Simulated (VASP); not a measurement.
# CdS (P6_3mc) in VASP: further runs

CdS is run at these levels: LDA; tasks: single point.

All numbers are computed with VASP 6.6.1; they aren't measurements. Logs are shortened: lines on timing, memory, paths and dates and some standing lists are left out, and cuts for length are marked.

### 1 The cell of the first run

Symmetry: P6_3mc, No. 186, hexagonal system. The conventional cell has a = 3.952 Å, b = 3.952 Å, c = 6.767 Å, α = 90.00°, β = 90.00°, γ = 120.00°. S (site symmetry 3m) has 4 Cd at 2.45 to 2.48 Å within 3.2 Å. Cd (site symmetry 3m) has 4 S at 2.45 to 2.48 Å within 3.2 Å.

### 2 Single point, LDA

INCAR

```
ALGO = Normal
EDIFF = 1E-6
ENCUT = 520
ISIF = 2
ISMEAR = 0
LASPH = True
LCHARG = False
LREAL = False
LWAVE = False
NBANDS = 26
NELM = 100
PREC = Accurate
SIGMA = 0.02
```

KPOINTS

```
k-points
0
Gamma
  15 15 8
```

POSCAR

```
CdS
1.0
    3.9516285613      0.0000000000      0.0000000000
   -1.9758142806      3.4222107204      0.0000000000
    0.0000000000      0.0000000000      6.7671633144
S Cd
2 2
Direct
    0.3333333333      0.6666666667      0.3708468949
    0.6666666667      0.3333333333      0.8708468949
    0.3333333333      0.6666666667      0.0041531051
    0.6666666667      0.3333333333      0.5041531051
```

Potentials or basis: VASP PAW LDA potentials, release 64 (S, Cd).

Launch:

```sh
> cat potpaw_LDA.64/S/POTCAR potpaw_LDA.64/Cd/POTCAR > POTCAR
> mpirun -np 1 vasp_std > vasp.out
```

OUTCAR:

```text
EDIFF = 1E-6
   ENCUT = 520
   ISIF = 2
   ISMEAR = 0
   LASPH = True
   LREAL = False
   NELM = 100
   PREC = Accurate

 ion  position               nearest neighbor table
   1  0.333  0.667  0.371-   4 2.45   4 2.45   4 2.45   3 2.48
   2  0.667  0.333  0.871-   3 2.45   3 2.45   3 2.45   4 2.48
   3  0.333  0.667  0.004-   2 2.45   2 2.45   2 2.45   1 2.48
   4  0.667  0.333  0.504-   1 2.45   1 2.45   1 2.45   2 2.48

  LATTYP: Found a hexagonal cell.
 ALAT       =     3.9516285613
 C/A-ratio  =     1.7124998490

  Lattice vectors:

 A1 = (   3.9516285613,   0.0000000000,   0.0000000000)
 A2 = (  -1.9758142806,   3.4222107204,   0.0000000000)
 A3 = (   0.0000000000,   0.0000000000,   6.7671633144)

Analysis of symmetry for initial positions (statically):
=====================================================================
 Subroutine PRICEL returns:
 Original cell was already a primitive cell.

 Routine SETGRP: Setting up the symmetry group for a
 hexagonal supercell.

 Subroutine GETGRP returns: Found 12 space group operations
 (whereof  6 operations were pure point group operations)
 out of a pool of 24 trial point group operations.

The static configuration has the point symmetry C_3v.
 The point group associated with its full space group is C_6v.

Analysis of symmetry for dynamics (positions and initial velocities):
=====================================================================
 Subroutine PRICEL returns:
 Original cell was already a primitive cell.

 Routine SETGRP: Setting up the symmetry group for a
 hexagonal supercell.

 Subroutine GETGRP returns: Found 12 space group operations
 (whereof  6 operations were pure point group operations)
 out of a pool of 24 trial point group operations.

The dynamic configuration has the point symmetry C_3v.
 The point group associated with its full space group is C_6v.

 Subroutine INISYM returns: Found 12 space group operations
 (whereof  6 operations are pure point group operations),
 and found     1 'primitive' translations

----------------------------------------------------------------------------------------

                                     Primitive cell

  volume of cell :      91.5144

  direct lattice vectors                    reciprocal lattice vectors
     3.951628561  0.000000000  0.000000000     0.253060222  0.146104387  0.000000000
    -1.975814281  3.422210720  0.000000000     0.000000000  0.292208774  0.000000000
     0.000000000  0.000000000  6.767163314     0.000000000  0.000000000  0.147772405

  length of vectors
     3.951628561  3.951628561  6.767163314     0.292208774  0.292208774  0.147772405

  position of ions in fractional coordinates (direct lattice)
     0.333333333  0.666666667  0.370846895
     0.666666667  0.333333333  0.870846895
     0.333333333  0.666666667  0.004153105
     0.666666667  0.333333333  0.504153105

  ion indices of the primitive-cell ions
   primitive index   ion index
                 1           1
                 2           2
                 3           3
                 4           4

----------------------------------------------------------------------------------------

 KPOINTS: k-points

Automatic generation of k-mesh.
 Grid dimensions read from file:
 generate k-points for:   15   15    8

 Generating k-lattice:

  Cartesian coordinates                     Fractional coordinates (reciprocal lattice)
     0.016870681  0.009740292  0.000000000     0.066666667  0.000000000  0.000000000
     0.000000000  0.019480585  0.000000000     0.000000000  0.066666667  0.000000000
     0.000000000  0.000000000  0.018471551     0.000000000  0.000000000  0.125000000

  Length of vectors
     0.019480585  0.019480585  0.018471551

  Shift w.r.t. Gamma in fractional coordinates (k-lattice)
     0.000000000  0.000000000  0.000000000

 Subroutine IBZKPT returns following result:
 ===========================================

 Found    135 irreducible k-points:

 Following reciprocal coordinates:
            Coordinates               Weight
  0.000000  0.000000  0.000000      1.000000
  0.066667  0.000000  0.000000      6.000000
  0.133333  0.000000  0.000000      6.000000
  0.200000  0.000000  0.000000      6.000000
  0.266667  0.000000  0.000000      6.000000
  0.333333  0.000000  0.000000      6.000000
[... 16 lines left out ...]
  0.333333  0.200000  0.000000     12.000000
  0.400000  0.200000  0.000000      6.000000
 [... further k-points ...]
   k-points           NKPTS =    135   k-points in BZ     NKDIM =    135   number of bands    NBANDS=     26
   number of dos      NEDOS =    301   number of ions     NIONS =      4
   total plane-waves  NPLWV =  45000
   dimension x,y,z NGX =    30 NGY =   30 NGZ =   50
   dimension x,y,z NGXF=    60 NGYF=   60 NGZF=  100
   ions per type =               2   2
   NGX,Y,Z   is equivalent  to a cutoff of  12.62, 12.62, 12.28 a.u.
   NGXF,Y,Z  is equivalent  to a cutoff of  25.24, 25.24, 24.57 a.u.
 SYSTEM =  unknown system
   PREC   = accura    normal or accurate (medium, high low for compatibility)
   ISTART =      0    job   : 0-new  1-cont  2-samecut
   ICHARG =      2    charge: 1-file 2-atom 10-const
   ISPIN  =      1    spin polarized calculation?
   LNONCOLLINEAR =      F non collinear calculations
   LSORBIT =      F    spin-orbit coupling
   LASPH  =      T    aspherical Exc in radial PAW
   ENCUT  =  520.0 eV  38.22 Ry    6.18 a.u.   7.35  7.35 12.58*2*pi/ulx,y,z
   NELM   =    100;   NELMIN=  2; NELMDL= -5     # of ELM steps
   EDIFF  = 0.1E-05   stopping-criterion for ELM
   LREAL  =      F    real-space projection
   EDIFFG = 0.1E-04   stopping-criterion for IOM
   NSW    =      0    number of steps for IOM
   IBRION =     -1    ionic relax: 0-MD 1-quasi-New 2-CG
   NFREE  =      0    steps in history (QN), initial steepest desc. (CG)
   ISIF   =      2    stress and relaxation
   ISYM   =      2    0-nonsym 1-usesym 2-fastsym
   POTIM  = 0.5000    time-step for ionic-motion
   TEBEG  =    0.0;   TEEND  =   0.0 temperature during run
   PSTRESS=    0.0 pullay stress
   NELECT =      36.0000    total number of electrons
   NUPDOWN=      -1.0000    fix difference up-down
   EMIN   =  10.00;   EMAX   =-10.00  energy-range for DOS
   EFERMI =   0.00;   METHOD = LEGACY
   ISMEAR =     0;   SIGMA  =   0.02  broadening in eV -4-tet -1-fermi 0-gaus
   EFERMI_NEDOS =   21; number of points for ismear=-14 and -15
   IALGO  =     38    algorithm
   IMIX   =      4    mixing-type and parameters
     AMIX     =   0.40;   BMIX     =  1.00
     AMIX_MAG =   1.60;   BMIX_MAG =  1.00
  volume/ion in A,a.u.               =      22.88       154.39
  Fermi-wavevector in a.u.,A,eV,Ry     =   1.199534  2.266790 19.577169  1.438881
  Thomas-Fermi vector in A             =   2.335394
   LORBIT       =      0    0 simple, 1 ext, 2 COOP (PROOUT), +10 PAW based schemes
   GGA     = CA    functional components
   LHFCALC =     F    Hartree Fock is set to
   AEXX    =    0.0000 exact exchange contribution
   IVDW    =     0    specifies the selected vdW correction
   LEPSILON=     F    determine dielectric tensor
   LRPA    =     F    only Hartree local field effects (RPA)
 non-spin polarized calculation
 Gauss-broadening in eV      SIGMA  =   0.02
  energy-cutoff  :      520.00
  volume of cell :       91.51
 maximum number of plane-waves:      2491
 NGX is ok and might be reduce to    30
   NGX = 15   NGY = 15   NGZ = 25

 number of electron      35.9999994 magnetization

 Free energy of the ion-electron system (eV)
  ---------------------------------------------------
  ext. energy  EPLUGINS =         0.00000000
  ---------------------------------------------------
  free energy    TOTEN  =       -14.74228412 eV

  energy without entropy =      -14.74228412  energy(sigma->0) =      -14.74228412

 E-fermi :   2.0932     XC(G=0):  -9.9586

 val. band max:        1.9414788721   @ k =   0.0000   0.0000   0.0000
 cond. band min:       2.9583595697   @ k =   0.0000   0.0000   0.0000
 fundamental gap:      1.0168806976
 Fermi energy:         2.0931890403

 k-point     1 :       0.0000    0.0000    0.0000
  band No.  band energies     occupation
      1     -11.0193      2.00000
      2     -10.5195      2.00000
      3      -6.2582      2.00000
      4      -6.2135      2.00000
      5      -6.2135      2.00000
      6      -6.1120      2.00000
[... 18 lines left out ...]
     25       9.5234      0.00000
     26       9.5234      0.00000

 k-point     2 :       0.0667    0.0000    0.0000
  band No.  band energies     occupation
      1     -10.9985      2.00000
      2     -10.5092      2.00000
      3      -6.2492      2.00000
      4      -6.2052      2.00000
      5      -6.2043      2.00000
      6      -6.1036      2.00000
[... 18 lines left out ...]
     25       9.4119      0.00000
     26       9.6313      0.00000

 k-point     3 :       0.1333    0.0000    0.0000
  band No.  band energies     occupation
      1     -10.9389      2.00000
      2     -10.4808      2.00000
      3      -6.2247      2.00000
      4      -6.1828      2.00000
      5      -6.1743      2.00000
      6      -6.0766      2.00000
[... 18 lines left out ...]
     25       9.2667      0.00000
     26       9.9369      0.00000

 k-point     4 :       0.2000    0.0000    0.0000
  band No.  band energies     occupation
      1     -10.8490      2.00000
      2     -10.4403      2.00000
      3      -6.1917      2.00000
      4      -6.1531      2.00000
      5      -6.1217      2.00000
      6      -6.0250      2.00000
[... 18 lines left out ...]
     25       9.4267      0.00000
     26      10.2593      0.00000
[... 496 lines left out ...]
      1     -10.5219      2.00000
      2     -10.3350      2.00000
      3      -6.1470      2.00000
      4      -6.0468      2.00000
      5      -5.9010      2.00000
      6      -5.8845      2.00000
[... 18 lines left out ...]
     25       9.7936      0.00000
     26      10.7885      0.00000

 k-point    23 :       0.3333    0.2000    0.0000
  band No.  band energies     occupation
      1     -10.4553      2.00000
      2     -10.3307      2.00000
      3      -6.1535      2.00000
      4      -6.0197      2.00000
      5      -5.8699      2.00000
      6      -5.8567      2.00000
[... 18 lines left out ...]
     25      10.5884      0.00000
     26      10.7416      0.00000

 k-point    24 :       0.4000    0.2000    0.0000
  band No.  band energies     occupation
      1     -10.4277      2.00000
      2     -10.3333      2.00000
      3      -6.1560      2.00000
      4      -6.0105      2.00000
      5      -5.8574      2.00000
      6      -5.8430      2.00000
[... 18 lines left out ...]
     25      10.4956      0.00000
     26      11.4449      0.00000

 [... further k-points ...]

------------------------ aborting loop because EDIFF is reached ----------------------------------------

  FORCE on cell =-STRESS in cart. coord.  units (eV):
  Direction    XX          YY          ZZ          XY          YZ          ZX
  --------------------------------------------------------------------------------------
  -------------------------------------------------------------------------------------
  Total        2.7425087      2.7425087      0.7268456      0.0000000      0.0000000      0.0000000
  in kB       48.0141308     48.0141308     12.7251598      0.0000000      0.0000000      0.0000000
  external PRESSURE =      36.2511404 kB  Pullay stress =       0.0000000 kB

 VOLUME and BASIS-vectors are now :
 -----------------------------------------------------------------------------
  energy-cutoff  :      520.00
  volume of cell :       91.51
      direct lattice vectors                 reciprocal lattice vectors
     3.951628561  0.000000000  0.000000000     0.253060222  0.146104387  0.000000000
    -1.975814281  3.422210720  0.000000000     0.000000000  0.292208774  0.000000000
     0.000000000  0.000000000  6.767163314     0.000000000  0.000000000  0.147772405

 POSITION                                       TOTAL-FORCE (eV/Angst)
 -----------------------------------------------------------------------------------
     -0.00000      2.28147      2.50958        -0.000000      0.000000     -0.130032
      1.97581      1.14074      5.89316         0.000000     -0.000000     -0.130032
     -0.00000      2.28147      0.02810        -0.000000      0.000000      0.130032
      1.97581      1.14074      3.41169         0.000000      0.000000      0.130032
 -----------------------------------------------------------------------------------
    total drift:                               -0.000000     -0.000000     -0.000062

  FREE ENERGIE OF THE ION-ELECTRON SYSTEM (eV)
  ---------------------------------------------------
  free  energy   TOTEN  =       -14.7422841214 eV

  energy  without entropy=      -14.7422841214  energy(sigma->0) =      -14.74228412
```

Run time: 1.8 min. Hardware: 1 thread of Intel Xeon 6975P-C (Granite Rapids), shared host; peak memory 0.36 GiB.

What came out:

* Free energy: -14.7423 eV
* Pressure: 3.6 GPa
* Largest force: 0.130 eV/Å
* Band gap on the k mesh: 1.02 eV

Forces in eV/Å, atoms in the order of the input:
```
S    0.000  0.000 -0.130
S    0.000  0.000 -0.130
Cd   0.000  0.000  0.130
Cd   0.000  0.000  0.130
```

Caveat: the cell stands under pressure; an odd mesh through Γ misses points on the zone boundary, where band edges can lie.

### 3 Single point, LDA

This run uses another cell than the first one, of 23.09 Å³/atom.

INCAR

```
SYSTEM = CdS
ALGO = Normal
EDIFF = 1E-7
ENCUT = 520
ISIF = 2
ISMEAR = 0
LASPH = .TRUE.
LCHARG = .FALSE.
LREAL = .FALSE.
LWAVE = .FALSE.
NBANDS = 26
NELM = 100
PREC = Accurate
SIGMA = 0.02
```

KPOINTS

```
k-points
0
G
  15 15 8
  0 0 0
```

POSCAR

```
CdS
1.0
    3.9516285613      0.0000000000      0.0000000000
   -1.9758142806      3.4222107204      0.0000000000
    0.0000000000      0.0000000000      6.8307875142
S Cd
2 2
Direct
    0.3333333333      0.6666666667      0.3685320627
    0.6666666667      0.3333333333      0.8685320627
    0.3333333333      0.6666666667      0.0064679373
    0.6666666667      0.3333333333      0.5064679373
```

Potentials or basis: VASP PAW LDA potentials, release 64 (S, Cd).

Launch:

```sh
> cat potpaw_LDA.64/S/POTCAR potpaw_LDA.64/Cd/POTCAR > POTCAR
> mpirun -np 1 vasp_std > vasp.out
```

OUTCAR:

```text
SYSTEM = CdS
   EDIFF = 1E-7
   ENCUT = 520
   ISIF = 2
   ISMEAR = 0
   LASPH = .TRUE.
   LREAL = .FALSE.
   NELM = 100
   PREC = Accurate

 ion  position               nearest neighbor table
   1  0.333  0.667  0.369-   4 2.47   4 2.47   4 2.47   3 2.47
   2  0.667  0.333  0.869-   3 2.47   3 2.47   3 2.47   4 2.47
   3  0.333  0.667  0.006-   2 2.47   2 2.47   2 2.47   1 2.47
   4  0.667  0.333  0.506-   1 2.47   1 2.47   1 2.47   2 2.47

  LATTYP: Found a hexagonal cell.
 ALAT       =     3.9516285613
 C/A-ratio  =     1.7286006031

[... 896 lines left out ...]
  --------------------------------------------------------------------------------------
  -------------------------------------------------------------------------------------
  Total        2.1716575      2.1716575      0.3667111      0.0000000     -0.0000000      0.0000000
  in kB       37.6658943     37.6658943      6.3603502      0.0000000     -0.0000000      0.0000000
  external PRESSURE =      27.2307129 kB  Pullay stress =       0.0000000 kB

 VOLUME and BASIS-vectors are now :
 -----------------------------------------------------------------------------
  energy-cutoff  :      520.00
  volume of cell :       92.37
      direct lattice vectors                 reciprocal lattice vectors
     3.951628561  0.000000000  0.000000000     0.253060222  0.146104387  0.000000000
    -1.975814281  3.422210720  0.000000000     0.000000000  0.292208774  0.000000000
     0.000000000  0.000000000  6.830787514     0.000000000  0.000000000  0.146396005

 POSITION                                       TOTAL-FORCE (eV/Angst)
 -----------------------------------------------------------------------------------
     -0.00000      2.28147      2.51736         0.000000      0.000000     -0.008234
      1.97581      1.14074      5.93276         0.000000     -0.000000     -0.008234
     -0.00000      2.28147      0.04418        -0.000000     -0.000000      0.008234
      1.97581      1.14074      3.45957        -0.000000      0.000000      0.008234
 -----------------------------------------------------------------------------------
    total drift:                                0.000000     -0.000000     -0.000673

  FREE ENERGIE OF THE ION-ELECTRON SYSTEM (eV)
  ---------------------------------------------------
  free  energy   TOTEN  =       -14.7519575881 eV

  energy  without entropy=      -14.7519575881  energy(sigma->0) =      -14.75195759
```

stdout:

```text
POSCAR found type information on POSCAR S Cd
 POSCAR found :  2 types and       4 ions
 scaLAPACK will be used
 LDA part: xc-table for (Slater(with rela. corr.)+CA(PZ))
 , standard interpolation
 POSCAR, INCAR and KPOINTS ok, starting setup
 FFT: planning ... GRIDC
 FFT: planning ... GRID_SOFT
 FFT: planning ... GRID
 WAVECAR not read
 entering main loop
```

Run time: 2.1 min. Hardware: 1 thread of Intel Xeon 6975P-C (Granite Rapids), shared host; peak memory 0.37 GiB.

Results:

```
Free energy            : -14.7520 eV
Pressure               : 2.7 GPa
Largest force          : 0.008 eV/Å
Band gap on the k mesh : 0.96 eV
```

Forces on the atoms (eV/Å):
```
S    0.000  0.000 -0.008
S    0.000  0.000 -0.008
Cd   0.000  0.000  0.008
Cd   0.000  0.000  0.008
```

Stress tensor (GPa, compression positive):
```
3.77 0.00 0.00
0.00 3.77 0.00
0.00 0.00 0.64
```

Levels at points of the mesh, in eV from the valence-band top:
```tsv
k point	band 16	band 17	band 18	band 19	band 20	band 21
(0.00, 0.00, 0.00)	-0.32	0.00	0.00	0.96	3.05	5.99
(0.00, 0.00, 0.50)	-0.43	-0.43	-0.43	2.86	2.86	5.83
```

Caveat: an odd mesh through Γ misses points on the zone boundary, where band edges can lie.

### 4 Single point, LDA

This run uses another cell than the first one, of 24.77 Å³/atom.

INCAR

```
SYSTEM = CdS
ALGO = Normal
EDIFF = 1E-6
ENCUT = 520
ISIF = 2
ISMEAR = 0
LASPH = .TRUE.
LCHARG = .TRUE.
LELF = .TRUE.
LREAL = .FALSE.
LVHAR = .TRUE.
LWAVE = .FALSE.
NBANDS = 26
NELM = 100
PREC = Accurate
SIGMA = 0.02
```

KPOINTS is that of step 3.

POSCAR

```
CdS
1.0
    4.2367976328      0.0000000000      0.0000000000
   -2.1183988164      3.6691743807      0.0000000000
    0.0000000000      0.0000000000      6.3745031578
S Cd
2 2
Direct
    0.3333333333      0.6666666667      0.3851318210
    0.6666666667      0.3333333333      0.8851318210
    0.3333333333      0.6666666667     -0.0101318210
    0.6666666667      0.3333333333      0.4898681790
```

Launch:

```sh
> cat potpaw_LDA.64/S/POTCAR potpaw_LDA.64/Cd/POTCAR > POTCAR
> mpirun -np 1 vasp_std > vasp.out
```

Run time: 89 s. Hardware: 1 thread of Intel Xeon 6975P-C (Granite Rapids), shared host; peak memory 0.39 GiB.

The run converged. Its results:

```yaml
Free_energy: -14.7378 eV
Pressure: -2.1 GPa
Largest_force: 0.009 eV/Å
Band_gap_on_the_k_mesh: 0.93 eV
```

Forces in eV/Å, atoms in the order of the input:
```
S    0.000  0.000  0.009
S    0.000  0.000  0.009
Cd   0.000  0.000 -0.009
Cd   0.000  0.000 -0.009
```

Stress tensor (GPa, compression positive):
```
-3.38  0.00  0.00
 0.00 -3.38  0.00
 0.00  0.00  0.43
```

Levels at points of the mesh, in eV from the valence-band top:
```
           k point  band 16  band 17  band 18  band 19  band 20  band 21
(0.00, 0.00, 0.00)    -0.12    -0.12     0.00     0.93     1.97     5.94
(0.00, 0.00, 0.50)    -0.56    -0.56    -0.56     2.48     2.48     6.12
```

Caveat: an odd mesh through Γ misses points on the zone boundary, where band edges can lie.

### 5 The runs side by side

```csv
cell,gap on the mesh (eV),pressure (GPa),largest force (eV/Å)
"a = 3.952, b = 3.952, c = 6.767 Å, angles 90.0, 90.0, 120.0°, 4 atoms, atomic positions A",1.02,3.6,0.13
"a = 3.952, b = 3.952, c = 6.831 Å, angles 90.0, 90.0, 120.0°, 4 atoms, atomic positions B",0.96,2.7,0.01
"a = 4.237, b = 4.237, c = 6.375 Å, angles 90.0, 90.0, 120.0°, 4 atoms, atomic positions C",0.93,-2.1,0.01
```

Alike in all rows: task single point; level LDA; potentials or basis VASP PAW LDA potentials, release 64 (S, Cd); no spin polarisation; k mesh 15 × 15 × 8; cutoff (eV) 520; smearing gaussian 0.02 eV.

Caveats: an odd mesh through Γ misses points on the zone boundary, where band edges can lie; the cell stands under pressure (at least some runs).

Total energies depend on the potentials used, so only differences within one code and one set of settings carry meaning.
